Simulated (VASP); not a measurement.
# A VASP study of Fe5SiB2 (rev-vdW-DF2): structure first, properties next, part 7 of 8

What structure and properties does rev-vdW-DF2 give Fe5SiB2, and how near are they to the measured ones? The start is a computed cell from the Materials Project.

VASP 6.6.1; rev-vdW-DF2, spin-polarised from a ferromagnetic start; plane waves and PAW (Fe, Si, B).

Still holding for the runs below: The magnetic state follows from one typed start and may not be the lowest.

So far, moment of the cell, from the last line of the log (μB): step 2 (full relaxation (rev-vdW-DF2)) 15.6; step 6 (total and projected DOS (rev-vdW-DF2)) 15.8. The relaxed cell has a = 5.470, c = 10.199 Å (conventional setting).

## Step 7: Field gradients at the nuclei (rev-vdW-DF2)

Field gradients probe how far the charge around each nucleus departs from cubic symmetry; LASPH keeps the non-spherical terms inside the spheres.

File INCAR:

```
SYSTEM = Fe5SiB2
PREC = Accurate
ENCUT = 420
EDIFF = 1E-07
NELM = 100
ISMEAR = 1
SIGMA = 0.2
LREAL = .FALSE.
ALGO = Normal
GGA = MK
AGGAC = 0
LUSE_VDW = .TRUE.
PARAM1 = 0.1234
PARAM2 = 0.711357
ZAB_VDW = -1.8867
LASPH = .TRUE.
NBANDS = 84
ISPIN = 2
MAGMOM = 1.559 1.559 1.559 1.559 1.559 1.559 1.559 1.559 1.886 1.886 -0.071 -0.071 -0.103 -0.103 -0.103 -0.103
LMAXMIX = 4
LORBIT = 11
LWAVE = .FALSE.
LCHARG = .FALSE.
KPAR = 8
LEFG = .TRUE.
```

File POSCAR:

```
Fe5SiB2
1.0
   -2.7352438825      2.7352438825      5.0993441308
    2.7352438825     -2.7352438825      5.0993441308
    2.7352438825      2.7352438825     -5.0993441308
Fe Si B
10 2 4
Direct
    0.5308303156      0.0308303156      0.8347453457
    0.1960849699      0.6960849699      0.1652546543
    0.0308303156      0.1960849699      0.5000000000
    0.6960849699      0.5308303156      0.5000000000
    0.4691696844      0.9691696844      0.1652546543
    0.8039150301      0.3039150301      0.8347453457
    0.9691696844      0.8039150301      0.5000000000
    0.3039150301      0.4691696844      0.5000000000
    0.5000000000      0.5000000000      0.0000000000
    0.0000000000      0.0000000000      0.0000000000
    0.2500000000      0.2500000000      0.0000000000
    0.7500000000      0.7500000000      0.0000000000
    0.8788964707      0.3788964707      0.2577929414
    0.1211035293      0.6211035293      0.7422070586
    0.3788964707      0.1211035293      0.5000000000
    0.6211035293      0.8788964707      0.5000000000
```

File KPOINTS:

```
Automatic mesh
0
Gamma
6 6 6
0 0 0
```

The projector-augmented-wave data sets are Fe, Si and B (PBE family, release 64).

Run with:

```console
mpirun -np 8 vasp_std
```

The log of the run:

```text
[... set-up lines as in an earlier step ...]
 entering main loop
       N       E                     dE             d eps       ncg     rms          rms(c)
DAV:   1     0.833199593214E+03    0.83320E+03   -0.33327E+04 10120   0.123E+03
DAV:   2    -0.261152203152E+02   -0.85931E+03   -0.79402E+03 10080   0.325E+02
DAV:   3    -0.119388265389E+03   -0.93273E+02   -0.79119E+02 10456   0.131E+02
DAV:   4    -0.124654405748E+03   -0.52661E+01   -0.51263E+01 13416   0.324E+01
DAV:   5    -0.124768917107E+03   -0.11451E+00   -0.11421E+00 12712   0.445E+00    0.521E+01
DAV:   6    -0.118890802953E+03    0.58781E+01   -0.17009E+02 12792   0.123E+02    0.495E+01
DAV:   7    -0.131005693642E+03   -0.12115E+02   -0.10099E+02 12088   0.143E+02    0.734E+01
DAV:   8    -0.102870326861E+03    0.28135E+02   -0.37122E+01 14000   0.799E+01    0.233E+01
DAV:   9    -0.101075205293E+03    0.17951E+01   -0.11350E+01 15964   0.364E+01    0.112E+01
DAV:  10    -0.100757142386E+03    0.31806E+00   -0.22343E+00 12380   0.147E+01    0.544E+00
DAV:  11    -0.100845448036E+03   -0.88306E-01   -0.32442E-01 11572   0.388E+00    0.416E+00
DAV:  12    -0.100944843342E+03   -0.99395E-01   -0.10969E-01 16160   0.261E+00    0.230E+00
DAV:  13    -0.100966095155E+03   -0.21252E-01   -0.38338E-02 15580   0.143E+00    0.108E+00
DAV:  14    -0.100962153231E+03    0.39419E-02   -0.78665E-03 14744   0.797E-01    0.542E-01
DAV:  15    -0.100962104958E+03    0.48273E-04   -0.21997E-03 17328   0.472E-01    0.179E-01
DAV:  16    -0.100962305149E+03   -0.20019E-03   -0.10209E-03 13040   0.191E-01    0.167E-01
DAV:  17    -0.100962315820E+03   -0.10671E-04   -0.13406E-04 11020   0.119E-01    0.135E-01
DAV:  18    -0.100962266928E+03    0.48892E-04   -0.28709E-05 15444   0.593E-02    0.851E-02
DAV:  19    -0.100962246096E+03    0.20832E-04   -0.12086E-05 16980   0.334E-02    0.542E-02
DAV:  20    -0.100962236018E+03    0.10078E-04   -0.63105E-06 17116   0.262E-02    0.257E-02
DAV:  21    -0.100962235031E+03    0.98705E-06   -0.28607E-06 12560   0.107E-02    0.192E-02
DAV:  22    -0.100962234357E+03    0.67417E-06   -0.17262E-07  6700   0.365E-03    0.129E-02
DAV:  23    -0.100962233860E+03    0.49673E-06   -0.16861E-07  6532   0.421E-03    0.735E-03
DAV:  24    -0.100962233572E+03    0.28819E-06   -0.17171E-07  7256   0.329E-03    0.275E-03
DAV:  25    -0.100962233573E+03   -0.16662E-08   -0.13992E-07  6856   0.160E-03
ion   1
     0.0000000    -2.8263344    -0.8503965    -0.8255131    -0.8503965     0.0000000
     0.0000445    -2.8263344    -0.8503965    -0.8255131    -0.8503965     0.0000000
     0.0000605    -2.8263344    -0.8503965    -0.8255131    -0.8503965     0.0000000
     0.0000823    -2.8263344    -0.8503965    -0.8255131    -0.8503965     0.0000000
     0.0001120    -2.8263343    -0.8503965    -0.8255131    -0.8503965     0.0000000

     0.0000000   -19.4670651   -19.1763946     0.7760896   -19.1763946     0.0000000
     0.0000445   -19.4669884   -19.1761287     0.7760093   -19.1761287     0.0000000
     0.0000605   -19.4669495   -19.1759832     0.7759643   -19.1759832     0.0000000
     0.0000823   -19.4668890   -19.1757501     0.7758919   -19.1757501     0.0000000
     0.0001120   -19.4667956   -19.1753792     0.7757757   -19.1753792     0.0000000

ion   2
     0.0000000    -2.8263344     0.8503965    -0.8255131     0.8503965     0.0000000
     0.0000445    -2.8263344     0.8503965    -0.8255131     0.8503965     0.0000000
     0.0000605    -2.8263344     0.8503965    -0.8255131     0.8503965     0.0000000
     0.0000823    -2.8263344     0.8503965    -0.8255131     0.8503965     0.0000000
     0.0001120    -2.8263343     0.8503965    -0.8255131     0.8503965     0.0000000

     0.0000000   -19.4670651    19.1763946     0.7760896    19.1763946     0.0000000
     0.0000445   -19.4669884    19.1761287     0.7760093    19.1761287     0.0000000
     0.0000605   -19.4669495    19.1759832     0.7759643    19.1759832     0.0000000
     0.0000823   -19.4668890    19.1757501     0.7758919    19.1757501     0.0000000
     0.0001120   -19.4667956    19.1753792     0.7757757    19.1753792     0.0000000

ion   3
     0.0000000     2.8263344    -0.8503965    -0.8255131     0.8503965     0.0000000
     0.0000445     2.8263344    -0.8503965    -0.8255131     0.8503965     0.0000000
     0.0000605     2.8263344    -0.8503965    -0.8255131     0.8503965     0.0000000
     0.0000823     2.8263344    -0.8503965    -0.8255131     0.8503965     0.0000000
     0.0001120     2.8263343    -0.8503965    -0.8255131     0.8503965     0.0000000

     0.0000000    19.4670651   -19.1763946     0.7760896    19.1763946     0.0000000
     0.0000445    19.4669884   -19.1761287     0.7760093    19.1761287     0.0000000
     0.0000605    19.4669495   -19.1759832     0.7759643    19.1759832     0.0000000
     0.0000823    19.4668890   -19.1757501     0.7758919    19.1757501     0.0000000
     0.0001120    19.4667956   -19.1753792     0.7757757    19.1753792     0.0000000

ion   4
     0.0000000     2.8263344     0.8503965    -0.8255131    -0.8503965     0.0000000
     0.0000445     2.8263344     0.8503965    -0.8255131    -0.8503965     0.0000000
     0.0000605     2.8263344     0.8503965    -0.8255131    -0.8503965     0.0000000
     0.0000823     2.8263344     0.8503965    -0.8255131    -0.8503965     0.0000000
     0.0001120     2.8263343     0.8503965    -0.8255131    -0.8503965     0.0000000

     0.0000000    19.4670651    19.1763946     0.7760896   -19.1763946     0.0000000
     0.0000445    19.4669884    19.1761287     0.7760093   -19.1761287     0.0000000
     0.0000605    19.4669495    19.1759832     0.7759643   -19.1759832     0.0000000
     0.0000823    19.4668890    19.1757501     0.7758919   -19.1757501     0.0000000
     0.0001120    19.4667956    19.1753792     0.7757757   -19.1753792     0.0000000

ion   5
     0.0000000    -2.8263344    -0.8503965    -0.8255131    -0.8503965    -0.0000000
     0.0000445    -2.8263344    -0.8503965    -0.8255131    -0.8503965    -0.0000000
     0.0000605    -2.8263344    -0.8503965    -0.8255131    -0.8503965    -0.0000000
     0.0000823    -2.8263344    -0.8503965    -0.8255131    -0.8503965    -0.0000000
     0.0001120    -2.8263343    -0.8503965    -0.8255131    -0.8503965    -0.0000000

     0.0000000   -19.4670651   -19.1763946     0.7760896   -19.1763946    -0.0000000
     0.0000445   -19.4669884   -19.1761287     0.7760093   -19.1761287    -0.0000000
     0.0000605   -19.4669495   -19.1759832     0.7759643   -19.1759832    -0.0000000
     0.0000823   -19.4668890   -19.1757501     0.7758919   -19.1757501    -0.0000000
     0.0001120   -19.4667956   -19.1753792     0.7757757   -19.1753792    -0.0000000

ion   6
[...]
0.0000000    19.4670651   -19.1763946     0.7760896    19.1763946    -0.0000000
     0.0000445    19.4669884   -19.1761287     0.7760093    19.1761287    -0.0000000
     0.0000605    19.4669495   -19.1759832     0.7759643    19.1759832    -0.0000000
     0.0000823    19.4668890   -19.1757501     0.7758919    19.1757501    -0.0000000
     0.0001120    19.4667956   -19.1753792     0.7757757    19.1753792    -0.0000000

ion   8
     0.0000000     2.8263344     0.8503965    -0.8255131    -0.8503965     0.0000000
     0.0000445     2.8263344     0.8503965    -0.8255131    -0.8503965     0.0000000
     0.0000605     2.8263344     0.8503965    -0.8255131    -0.8503965     0.0000000
     0.0000823     2.8263344     0.8503965    -0.8255131    -0.8503965     0.0000000
     0.0001120     2.8263343     0.8503965    -0.8255131    -0.8503965     0.0000000

     0.0000000    19.4670651    19.1763946     0.7760896   -19.1763946    -0.0000000
     0.0000445    19.4669884    19.1761287     0.7760093   -19.1761287    -0.0000000
     0.0000605    19.4669495    19.1759832     0.7759643   -19.1759832    -0.0000000
     0.0000823    19.4668890    19.1757501     0.7758919   -19.1757501    -0.0000000
     0.0001120    19.4667956    19.1753792     0.7757757   -19.1753792    -0.0000000

ion   9
     0.0000000    -0.0000000     0.0000000     1.0706310    -0.0000000     0.0000000
     0.0000445    -0.0000000     0.0000000     1.0706309    -0.0000000     0.0000000
     0.0000605    -0.0000000     0.0000000     1.0706309    -0.0000000     0.0000000
     0.0000823    -0.0000000     0.0000000     1.0706309    -0.0000000     0.0000000
     0.0001120    -0.0000000     0.0000000     1.0706309    -0.0000000     0.0000000

     0.0000000     0.0000000     0.0000000   -19.9626833    -0.0000000     0.0000000
     0.0000445     0.0000000     0.0000000   -19.9622287    -0.0000000     0.0000000
     0.0000605     0.0000000     0.0000000   -19.9619755    -0.0000000     0.0000000
     0.0000823     0.0000000     0.0000000   -19.9615676    -0.0000000     0.0000000
     0.0001120     0.0000000     0.0000000   -19.9609141    -0.0000000     0.0000000

ion  10
     0.0000000    -0.0000000    -0.0000000     1.0706310     0.0000000    -0.0000000
     0.0000445    -0.0000000    -0.0000000     1.0706309     0.0000000    -0.0000000
     0.0000605    -0.0000000    -0.0000000     1.0706309     0.0000000    -0.0000000
     0.0000823    -0.0000000    -0.0000000     1.0706309     0.0000000    -0.0000000
     0.0001120    -0.0000000    -0.0000000     1.0706309     0.0000000    -0.0000000

     0.0000000     0.0000000    -0.0000000   -19.9626833     0.0000000    -0.0000000
     0.0000445     0.0000000    -0.0000000   -19.9622287     0.0000000    -0.0000000
     0.0000605     0.0000000    -0.0000000   -19.9619755     0.0000000    -0.0000000
     0.0000823     0.0000000    -0.0000000   -19.9615676     0.0000000    -0.0000000
     0.0001120     0.0000000    -0.0000000   -19.9609141     0.0000000    -0.0000000

ion  11
     0.0000000     0.0000000    -0.0000000    -0.4680637    -0.0000000    -0.0000000
     0.0000353     0.0000000    -0.0000000    -0.4680637    -0.0000000    -0.0000000
     0.0000487     0.0000000    -0.0000000    -0.4680637    -0.0000000    -0.0000000
     0.0000670     0.0000000    -0.0000000    -0.4680637    -0.0000000    -0.0000000
     0.0000923     0.0000000    -0.0000000    -0.4680637    -0.0000000    -0.0000000

     0.0000000    -0.0000000    -0.0000000   -10.5873607    -0.0000000    -0.0000000
     0.0000353    -0.0000000    -0.0000000   -10.5873417    -0.0000000    -0.0000000
     0.0000487    -0.0000000    -0.0000000   -10.5873301    -0.0000000    -0.0000000
     0.0000670    -0.0000000    -0.0000000   -10.5873105    -0.0000000    -0.0000000
     0.0000923    -0.0000000    -0.0000000   -10.5872783    -0.0000000    -0.0000000

ion  12
     0.0000000     0.0000000    -0.0000000    -0.4680637     0.0000000     0.0000000
     0.0000353     0.0000000    -0.0000000    -0.4680637     0.0000000     0.0000000
     0.0000487     0.0000000    -0.0000000    -0.4680637     0.0000000     0.0000000
     0.0000670     0.0000000    -0.0000000    -0.4680637     0.0000000     0.0000000
     0.0000923     0.0000000    -0.0000000    -0.4680637     0.0000000     0.0000000

     0.0000000    -0.0000000    -0.0000000   -10.5873607     0.0000000     0.0000000
     0.0000353    -0.0000000    -0.0000000   -10.5873417     0.0000000     0.0000000
     0.0000487    -0.0000000    -0.0000000   -10.5873301     0.0000000     0.0000000
     0.0000670    -0.0000000    -0.0000000   -10.5873105     0.0000000     0.0000000
     0.0000923    -0.0000000    -0.0000000   -10.5872783     0.0000000     0.0000000

ion  13
     0.0000000    -0.7351350    -0.0000000    -0.1625178    -0.0000000    -0.0000000
     0.0000257    -0.7351349    -0.0000000    -0.1625178    -0.0000000    -0.0000000
     0.0000354    -0.7351349    -0.0000000    -0.1625178    -0.0000000    -0.0000000
     0.0000487    -0.7351349    -0.0000000    -0.1625178    -0.0000000    -0.0000000
     0.0000671    -0.7351349    -0.0000000    -0.1625178    -0.0000000    -0.0000000

     0.0000000    -1.3692035    -0.0000000     0.0227367    -0.0000000    -0.0000000
     0.0000257    -1.3692034    -0.0000000     0.0227367    -0.0000000    -0.0000000
     0.0000354    -1.3692033    -0.0000000     0.0227367    -0.0000000    -0.0000000
     0.0000487    -1.3692032    -0.0000000     0.0227366    -0.0000000    -0.0000000
     0.0000671    -1.3692030    -0.0000000     0.0227366    -0.0000000    -0.0000000

ion  14
     0.0000000    -0.7351350    -0.0000000    -0.1625178     0.0000000     0.0000000
     0.0000257    -0.7351349    -0.0000000    -0.1625178     0.0000000     0.0000000
     0.0000354    -0.7351349    -0.0000000    -0.1625178     0.0000000     0.0000000
     0.0000487    -0.7351349    -0.0000000    -0.1625178     0.0000000     0.0000000
     0.0000671    -0.7351349    -0.0000000    -0.1625178     0.0000000     0.0000000

     0.0000000    -1.3692035    -0.0000000     0.0227367     0.0000000     0.0000000
     0.0000257    -1.3692034    -0.0000000     0.0227367     0.0000000     0.0000000
     0.0000354    -1.3692033    -0.0000000     0.0227367     0.0000000     0.0000000
     0.0000487    -1.3692032    -0.0000000     0.0227366     0.0000000     0.0000000
     0.0000671    -1.3692030    -0.0000000     0.0227366     0.0000000     0.0000000

ion  15
     0.0000000     0.7351350     0.0000000    -0.1625178     0.0000000     0.0000000
     0.0000257     0.7351349     0.0000000    -0.1625178     0.0000000     0.0000000
     0.0000354     0.7351349     0.0000000    -0.1625178     0.0000000     0.0000000
     0.0000487     0.7351349     0.0000000    -0.1625178     0.0000000     0.0000000
     0.0000671     0.7351349     0.0000000    -0.1625178     0.0000000     0.0000000

     0.0000000     1.3692035     0.0000000     0.0227367     0.0000000     0.0000000
     0.0000257     1.3692034     0.0000000     0.0227367     0.0000000     0.0000000
     0.0000354     1.3692033     0.0000000     0.0227367     0.0000000     0.0000000
     0.0000487     1.3692032     0.0000000     0.0227366     0.0000000     0.0000000
     0.0000671     1.3692030     0.0000000     0.0227366     0.0000000     0.0000000

ion  16
     0.0000000     0.7351350     0.0000000    -0.1625178     0.0000000    -0.0000000
     0.0000257     0.7351349     0.0000000    -0.1625178     0.0000000    -0.0000000
     0.0000354     0.7351349     0.0000000    -0.1625178     0.0000000    -0.0000000
     0.0000487     0.7351349     0.0000000    -0.1625178     0.0000000    -0.0000000
     0.0000671     0.7351349     0.0000000    -0.1625178     0.0000000    -0.0000000

     0.0000000     1.3692035     0.0000000     0.0227367     0.0000000    -0.0000000
     0.0000257     1.3692034     0.0000000     0.0227367     0.0000000    -0.0000000
     0.0000354     1.3692033     0.0000000     0.0227367     0.0000000    -0.0000000
     0.0000487     1.3692032     0.0000000     0.0227366     0.0000000    -0.0000000
     0.0000671     1.3692030     0.0000000     0.0227366     0.0000000    -0.0000000

   1 F= -.10096223E+03 E0= -.10096356E+03  d E =0.398687E-02  mag=    15.6103
```

Wall time 6.7 min (8 MPI ranks of Intel Xeon 6975P-C (Granite Rapids), shared host); peak memory 9.8 GiB; 53 min of CPU time.

OUTCAR, selected parts (step 7):

```text
   k-points           NKPTS =     30   k-points in BZ     NKDIM =     30   number of bands    NBANDS=     84

   NELECT =     100.0000    total number of electrons

 E-fermi :   7.8950

 spin component 1
 k-point     1 :       0.0000    0.0000    0.0000
  band No.  band energies     occupation
    ...
     55       7.0982      1.00000
     56       7.1289      1.00000
     57       7.4036      1.00140
     58       7.5104      1.01017
     59       7.8074      0.83419
     60       8.3757     -0.00176
     61       8.3757     -0.00176
     62       8.5018     -0.00008
     63       8.5018     -0.00008
     64       9.0394     -0.00000
    ...

 k-point     2 :       0.1667    0.0000   -0.0000
  band No.  band energies     occupation
    ...
     54       7.2120      1.00001
     55       7.2328      1.00001
     56       7.2823      1.00007
     57       7.4419      1.00309
     58       7.6286      1.03393
     59       8.0104      0.09053
     60       8.1313     -0.03515
     61       8.2408     -0.01730
     62       8.4544     -0.00028
     63       8.7721     -0.00000
    ...

Total vdW correction in eV:     13.3464040

  Total        0.0369852      0.0369852     -0.0966239      0.0000000      0.0000000      0.0000000
  in kB        0.3883043      0.3883043     -1.0144457      0.0000000      0.0000000      0.0000000
  external PRESSURE =      -0.0792790 kB  Pullay stress =       0.0000000 kB

 POSITION                                       TOTAL-FORCE (eV/Angst)
 -----------------------------------------------------------------------------------
      0.91561      3.65085     -1.39255         0.002327      0.002327     -0.008410
      1.81963     -0.91561      3.70679        -0.002327     -0.002327     -0.008410
      1.81963      0.91561     -1.39255        -0.002327      0.002327     -0.008410
      0.91561      1.81963      3.70679         0.002327     -0.002327     -0.008410
      1.81963     -0.91561      6.49190        -0.002327     -0.002327      0.008410
      0.91561      3.65085      1.39255         0.002327      0.002327      0.008410
      0.91561      1.81963      6.49190         0.002327     -0.002327      0.008410
      1.81963      0.91561      1.39255        -0.002327      0.002327      0.008410
      0.00000      0.00000      5.09934        -0.000000      0.000000      0.000000
      0.00000      0.00000      0.00000        -0.000000      0.000000      0.000000
      0.00000      0.00000      2.54967        -0.000000      0.000000      0.000000
      0.00000      0.00000      7.64902        -0.000000      0.000000      0.000000
     -0.66250      2.07275      5.09934        -0.006374     -0.006374      0.000000
      3.39774      0.66250      0.00000         0.006374      0.006374     -0.000000
      0.66250      2.07275      0.00000         0.006374     -0.006374      0.000000
      2.07275      0.66250      5.09934        -0.006374      0.006374      0.000000
 -----------------------------------------------------------------------------------
    total drift:                                0.000000     -0.000000      0.000000

  FREE ENERGIE OF THE ION-ELECTRON SYSTEM (eV)
  ---------------------------------------------------
  free  energy   TOTEN  =      -100.9622335733 eV

  energy  without entropy=     -100.9662204454  energy(sigma->0) =     -100.96356253

Total vdW correction in eV:     13.3463949

 Electric field gradients after diagonalization (V/A^2)
 (convention: |V_zz| > |V_xx| > |V_yy|)
----------------------------------------------------------------------
 ion       V_xx      V_yy      V_zz     asymmetry (V_yy - V_xx)/ V_zz
----------------------------------------------------------------------
   1     -20.522   -19.925    40.447       0.015
   2     -20.520   -19.925    40.445       0.015
   3     -20.522   -19.922    40.444       0.015
   4     -20.522   -19.922    40.444       0.015
   5     -20.522   -19.925    40.447       0.015
   6     -20.520   -19.925    40.445       0.015
   7     -20.522   -19.922    40.444       0.015
   8     -20.522   -19.922    40.444       0.015
   9     -12.301   -12.297    24.598       0.000
  10     -12.301   -12.297    24.598       0.000
  11      -6.933    -6.932    13.865       0.000
  12      -6.933    -6.932    13.865       0.000
  13      -1.406    -0.898     2.304       0.220
  14      -1.406    -0.898     2.304       0.220
  15      -1.406    -0.898     2.303       0.220
  16      -1.406    -0.898     2.303       0.220
----------------------------------------------------------------------

[... 9 parts as in an earlier step ...]

[... 13 further parts left out ...]
```

This step gave:

```yaml
scf_cycles: 25
bands: 84
irreducible_k_points: 30
free_energy_toten: -100.9622 eV
fermi_energy: 7.895 eV
pressure: -0.007928 GPa
moment_of_the_cell_from_the_last_line_of_the_log: 15.61 μB
```

[end of part 7 of 8]

[Lines on the potential files, build, host, timing and source positions are cut from VASP's logs without a mark.]

[Logs are printed without paths, hosts, clocks, repeated set-up lines and the standing remarks that a program may print on its own settings, such as how far it seeks lower states.]

[Hosts, paths, dates, database ids (printed as entryN), source tags and the programs' standing remarks are cut or masked in the printed files.]

[A measured line is paired with the nearest computed mode of its activity, which favours agreement.]

[In band tables of VASP the shares of atoms and orbitals are scaled to a sum of 1 inside the atoms' spheres.]
